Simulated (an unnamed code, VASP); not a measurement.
# Cross-check of HfS2 between VASP and the unnamed code, part 2 of 2

Aim: how closely do two programs agree when they are given the same cell, functional and k mesh? Of the first pair: The structure shown is the start of the unnamed-code relaxation below; VASP solves that cell, so the two are compared at the walk's first step.

VASP 6.6.1 and the unnamed code.

So far. Step 3 (VASP: single point, PBE with D3(BJ), start cell, pair 1): The run ends at a pressure of 1.01 GPa, with forces up to 0.12 eV/Å.

## 7. VASP: single point, PBE with D3(BJ), start cell, pair 2

Level of this step: PBE with D3(BJ); plane waves and PAW (Hf_pv, S) (VASP).

The same cell, functional and mesh now go to VASP, with its own data sets.

Input file INCAR:

```
SYSTEM = HfS2
PREC = Accurate
ENCUT = 400
EDIFF = 1E-06
NELM = 120
ISMEAR = 0
SIGMA = 0.01
LREAL = .FALSE.
ALGO = Normal
GGA = PE
IVDW = 12
NBANDS = 17
LASPH = .TRUE.
LORBIT = 11
LWAVE = .FALSE.
LCHARG = .FALSE.
ISIF = 2
GGA_COMPAT = .FALSE.
EFERMI = MIDGAP
KPAR = 2
```

Input file POSCAR:

```
HfS2
1.0
    3.6240460000      0.0000000000      0.0000000000
   -1.8120230000      3.1385160000      0.0000000000
    0.0000000000      0.0000000000      5.7973820000
Hf S
1 2
Direct
    0.0000000000      0.0000000000      0.0000000000
    0.6666666667      0.3333333333      0.7475812358
    0.3333333333      0.6666666667      0.2524187642
```

Input file KPOINTS:

```
Automatic mesh
0
Gamma
9 9 4
0 0 0
```

The projector-augmented-wave data sets are Hf_pv and S (PBE family, release 64).

Launch:

```
$ mpirun -np 2 vasp_std
```

Numbers of over 12 decimals in the logs are rounded to 6 here.

What it wrote:

```text
[... set-up lines as in an earlier step ...]
 entering main loop
       N       E                     dE             d eps       ncg     rms          rms(c)
DAV:   1     0.770890695572E+02    0.77089E+02   -0.95775E+03  1486   0.940E+02
DAV:   2    -0.203650799096E+02   -0.97454E+02   -0.95071E+02  1938   0.215E+02
DAV:   3    -0.246342976577E+02   -0.42692E+01   -0.42576E+01  1933   0.411E+01
DAV:   4    -0.246835814202E+02   -0.49284E-01   -0.49263E-01  2062   0.516E+00
[...]
DAV:  12    -0.228716390483E+02    0.94015E-05   -0.39829E-05  1828   0.336E-02    0.293E-02
DAV:  13    -0.228716407584E+02   -0.17101E-05   -0.56601E-06  1932   0.138E-02    0.407E-03
DAV:  14    -0.228716408922E+02   -0.13375E-06   -0.41075E-07  1179   0.391E-03
   1 F= -.23877419E+02 E0= -.23877419E+02  d E =0.000000E+00
```

From OUTCAR (step 7):

```text
 Edisp (eV)   -1.00578

  Total      -0.87903    -0.87903    -0.76922     0.00000     0.00000    -0.00000
  in kB     -21.35815   -21.35815   -18.69007     0.00000     0.00000    -0.00000
  external pressure =      -20.47 kB  Pullay stress =        0.00 kB

 POSITION                                       TOTAL-FORCE (eV/Angst)
 -----------------------------------------------------------------------------------
      0.00000      0.00000      0.00000         0.000000      0.000000      0.000000
      1.81202      1.04617      4.33401        -0.000000     -0.000000      0.239035
     -0.00000      2.09234      1.46337         0.000000      0.000000     -0.239035
 -----------------------------------------------------------------------------------
    total drift:                                0.000000     -0.000000      0.000000

  FREE ENERGIE OF THE ION-ELECTRON SYSTEM (eV)
  ---------------------------------------------------
  free  energy   TOTEN  =       -23.8774188255 eV

  energy  without entropy=      -23.8774188255  energy(sigma->0) =      -23.87741883

[... 1 part as in an earlier step ...]

[... 2 further parts left out ...]
[key lines of the parts left out:]
E-fermi :   4.0382
```

The run ends at a pressure of -2.05 GPa, with forces up to 0.24 eV/Å.

## 8. Side by side

What differs besides the data sets and the points named for the pairs above, as far as they apply: the data sets hold 38 valence electrons in the unnamed code (on its default PAW (the set named soft_2) files) and 22 in VASP. Total energies have different zeros and are not compared.

Forces (eV/Å; atoms numbered as in POSCAR):

```csv
atom,"unnamed code x, y, z","VASP x, y, z"
Hf1,"0.000, 0.000, 0.000","0.000, 0.000, 0.000"
S2,"0.000, 0.000, 0.175","0.000, 0.000, 0.239"
S3,"0.000, 0.000, -0.175","0.000, 0.000, -0.239"
```

The forces differ by 30 meV/Å r.m.s., which is 26.7 % of the r.m.s. force of 0.113 eV/Å (both taken over all components).

## 9. VASP: zone-centre phonons, PBE with D3(BJ)

Second derivatives magnify differences that forces hide, and they need a tight electronic threshold. The cell compared in this pair holds 63.99 Å³, against 65.94 Å³ for the pair before.

Edit INCAR of step 7 so:

```diff
@@ -2,4 +2,4 @@
 PREC = Accurate
-ENCUT = 400
-EDIFF = 1E-06
+ENCUT = 500
+EDIFF = 1E-08
 NELM = 120
@@ -17,2 +17,6 @@
 ISIF = 2
+IBRION = 6
+NFREE = 2
+POTIM = 0.015
+NSW = 1
 GGA_COMPAT = .FALSE.
```

Input file POSCAR:

```
HfS2
1.0
    3.5970651052      0.0000000000      0.0000000000
   -1.7985325526      3.1151497601      0.0000000000
    0.0000000000      0.0000000000      5.7107469988
Hf S
1 2
Direct
    0.0000000000      0.0000000000      0.0000000000
    0.6666666667      0.3333333333      0.7447221817
    0.3333333333      0.6666666667      0.2552778183
```

KPOINTS is that of step 7.

Launch:

```
$ mpirun -np 2 vasp_std
```

What it wrote:

```text
[... set-up lines as in an earlier step ...]
 entering main loop
       N       E                     dE             d eps       ncg     rms          rms(c)
DAV:   1     0.881502055945E+02    0.88150E+02   -0.10826E+04  1462   0.112E+03
DAV:   2    -0.196338955010E+02   -0.10778E+03   -0.10519E+03  1908   0.237E+02
DAV:   3    -0.245394827801E+02   -0.49056E+01   -0.48913E+01  1985   0.448E+01
DAV:   4    -0.245933733123E+02   -0.53891E-01   -0.53865E-01  2024   0.547E+00
[...]
DAV:  16    -0.228459882042E+02   -0.29349E-07   -0.18415E-08  1597   0.783E-04    0.726E-04
DAV:  17    -0.228459881928E+02    0.11378E-07   -0.53737E-10   981   0.137E-04    0.747E-04
DAV:  18    -0.228459881890E+02    0.38335E-08   -0.36533E-10   877   0.101E-04
   1 F= -.23885577E+02 E0= -.23885577E+02  d E =0.000000E+00
[... from here on, the cycles between the ionic steps are left out ...]
   2 F= -.23885128E+02 E0= -.23885128E+02  d E =0.000000E+00
   3 F= -.23885128E+02 E0= -.23885128E+02  d E =0.000000E+00
   4 F= -.23883732E+02 E0= -.23883732E+02  d E =0.000000E+00
   5 F= -.23883732E+02 E0= -.23883732E+02  d E =0.000000E+00
   6 F= -.23885022E+02 E0= -.23885022E+02  d E =0.000000E+00
   7 F= -.23885022E+02 E0= -.23885022E+02  d E =0.000000E+00
   8 F= -.23885368E+02 E0= -.23885368E+02  d E =0.000000E+00
   9 F= -.23883374E+02 E0= -.23883374E+02  d E =0.000000E+00
 Finite differences progress:
  Degree of freedom:   4/  4
  Displacement:        2/  2
  Total:               8/  8
```

OUTCAR, selected parts (step 9):

```text
 Edisp (eV)   -1.03935

 Edisp (eV)   -1.03982

  Total      -0.18909    -0.18909    -0.24820     0.00000     0.00000    -0.00000
  in kB      -4.73445    -4.73445    -6.21442     0.00000     0.00000    -0.00000
  external pressure =       -5.23 kB  Pullay stress =        0.00 kB

 POSITION                                       TOTAL-FORCE (eV/Angst)
 -----------------------------------------------------------------------------------
      0.00000      0.00000      0.00000        -0.000000      0.000000     -0.121594
      1.79853      1.03838      4.23792        -0.000000      0.000000      0.225787
     -0.00000      2.07677      1.45783         0.000000     -0.000000     -0.104193
 -----------------------------------------------------------------------------------
    total drift:                               -0.000000     -0.000000      0.000180

  FREE ENERGIE OF THE ION-ELECTRON SYSTEM (eV)
  ---------------------------------------------------
  free  energy   TOTEN  =       -23.8833741300 eV

  energy  without entropy=      -23.8833741300  energy(sigma->0) =      -23.88337413

[... 1 part as in an earlier step ...]

[... 2 further parts left out ...]
[key lines of the parts left out:]
E-fermi :   4.3373
```

Levels, forces or a CONTCAR printed for this step are those of its last displaced cell, not of the structure at rest.

## 10. The unnamed code: zone-centre phonons, PBE with D3(BJ)

The same cell, functional and mesh now go to the unnamed code, which takes its cutoff from its data sets.

The cell is taken from a series of runs on this material, whose earlier steps may have relaxed, scaled, displaced or heated it; both programs get it as it stands.

Input file input.yaml:

```yaml
crystal:
  lattice:
    - [3.5970651052, 0.0, 0.0]
    - [-1.7985325526, 3.1151497601, 0.0]
    - [0.0, 0.0, 5.7107469988]
  atoms:
    - { symbol: Hf, position: [0.0, 0.0, 0.0] }
    - { symbol: S, position: [0.6666666667, 0.3333333333, 0.7447221817] }
    - { symbol: S, position: [0.3333333333, 0.6666666667, 0.2552778183] }
kpoints:
  mp_grid: { grid: [9, 9, 4] }
hamiltonian:
  xc: pbe
  dispersion: d3bj
scf:
  occupations: { method: fixed }
output:
  eigenvalues: true
phonons:
  method: dfpt
  dielectric: true
  rigid_motions: translations
```

Launch:

```
$ dft run input.yaml --threads 8 --pin off --max-ram 14336MiB --backend cpu --events-out ev --progress --plain --runs-dir out
```

What it wrote:

```text
[...]
Crystal: 3 atoms, lattice volume = 63.991 Å³
Basis set: ecut = 420 eV, 1231 PW (Γ), exchange–correlation on 50×50×80 points (8 copies of the dense FFT grid, shifted against one another)
Bands: 23, of which v1, the nominal top of the filled ones, is band 19 counted from 1 (18 counted from 0)
Symmetry: 12 space group operations
k-points: 95 of 324 (irreducible under 2 space group operations, time reversal used)
[...]
optical modes at Γ + LO–TO along q̂ = [1.0000, 0.0000, 0.0000]:
      ω (cm⁻¹)  modes    IR ((D/Å)²/amu)
[...]
optical modes at Γ + LO–TO along q̂ = [0.0000, 1.0000, 0.0000]:
      ω (cm⁻¹)  modes    IR ((D/Å)²/amu)
[...]
optical modes at Γ + LO–TO along q̂ = [0.0000, 0.0000, 1.0000]:
      ω (cm⁻¹)  modes    IR ((D/Å)²/amu)
        152.32      2            43.8033
        258.55      2             0.0000
        323.86      1             2.0549
        334.21      1             0.0000
[key lines of the parts left out:]
SCF converged after 9 iterations
Free energy (F): -17531.161897 eV
Fermi energy:    9.960120 eV
```

It took 41 s on 8 threads of Intel Xeon Platinum 8488C (Sapphire Rapids), shared host; peak memory 1.4 GiB.

## 11. Differences

What differs besides the data sets and the points named for the pairs above, as far as they apply: the data sets hold 38 valence electrons in the unnamed code (on its default PAW (the set named soft_2) files) and 22 in VASP; the cutoff is 420 eV in the unnamed code and 500 eV in VASP; the unnamed code takes the dispersion share of the force constants at frozen C6 weights, VASP differentiates the full forces; VASP uses finite displacements, the unnamed code perturbation theory. Total energies have different zeros and are not compared.

The two programs side by side:

```csv
quantity,unnamed code,VASP,difference
optical mode 1 to 2 (cm⁻¹),152.3,150.4,+1.27 %
optical mode 3 to 4 (cm⁻¹),258.6,257.8,+0.29 %
optical mode 5 (cm⁻¹),306.0,306.5,-0.16 %
optical mode 6 (cm⁻¹),334.2,334.5,-0.09 %
```

Modes are paired by rising frequency, not by their patterns, so a pair may set unlike modes beside each other; they are those without the splitting of longitudinal modes.

## 12. Summary of results

| Item | Value |
| --- | --- |
| r.m.s. force difference (single point, PBE with D3(BJ), start cell, pair 1) | 30 meV/Å |
| r.m.s. force difference (single point, PBE with D3(BJ), start cell, pair 2) | 30 meV/Å |
| r.m.s. difference of the optical zone-centre modes, each program's sorted by frequency (zone-centre phonons, PBE with D3(BJ)) | 1.2 cm⁻¹ |
| difference in optical mode 1 to 2 (zone-centre phonons, PBE with D3(BJ)) | +1.3 % |

In words: The r.m.s. force difference is 30 meV/Å (single point, PBE with D3(BJ), start cell, pair 1), beyond the 12 meV/Å picked in this series as the mark of a large difference. The data sets hold unlike numbers of valence electrons (38 in the unnamed code and 22 in VASP), so part of the differences may come from the potentials. For single point, PBE with D3(BJ), start cell, pair 1, no further run moves any of the tabulated differences by more than a quarter of its size. What causes the difference of the single point, PBE with D3(BJ), start cell, pair 2 pair stays open here. Among the rows given in per cent, the largest difference of the zone-centre phonons, PBE with D3(BJ) pair is in optical mode 1 to 2, +1.3 %. 4 further pairs of this series are not shown here. How closely two codes agree says nothing of how well the functional describes the real material.

[Lines on the potential files, build, host, timing and source positions are cut from VASP's logs without a mark.]

[Logs are printed without paths, hosts, clocks, repeated set-up lines and the standing remarks that a program may print on its own settings, such as how far it seeks lower states.]

[Hosts, paths, dates, database ids (printed as entryN), source tags and the programs' standing remarks are cut or masked in the printed files.]

[VASP runs that did not converge can be left out without a line of their own.]
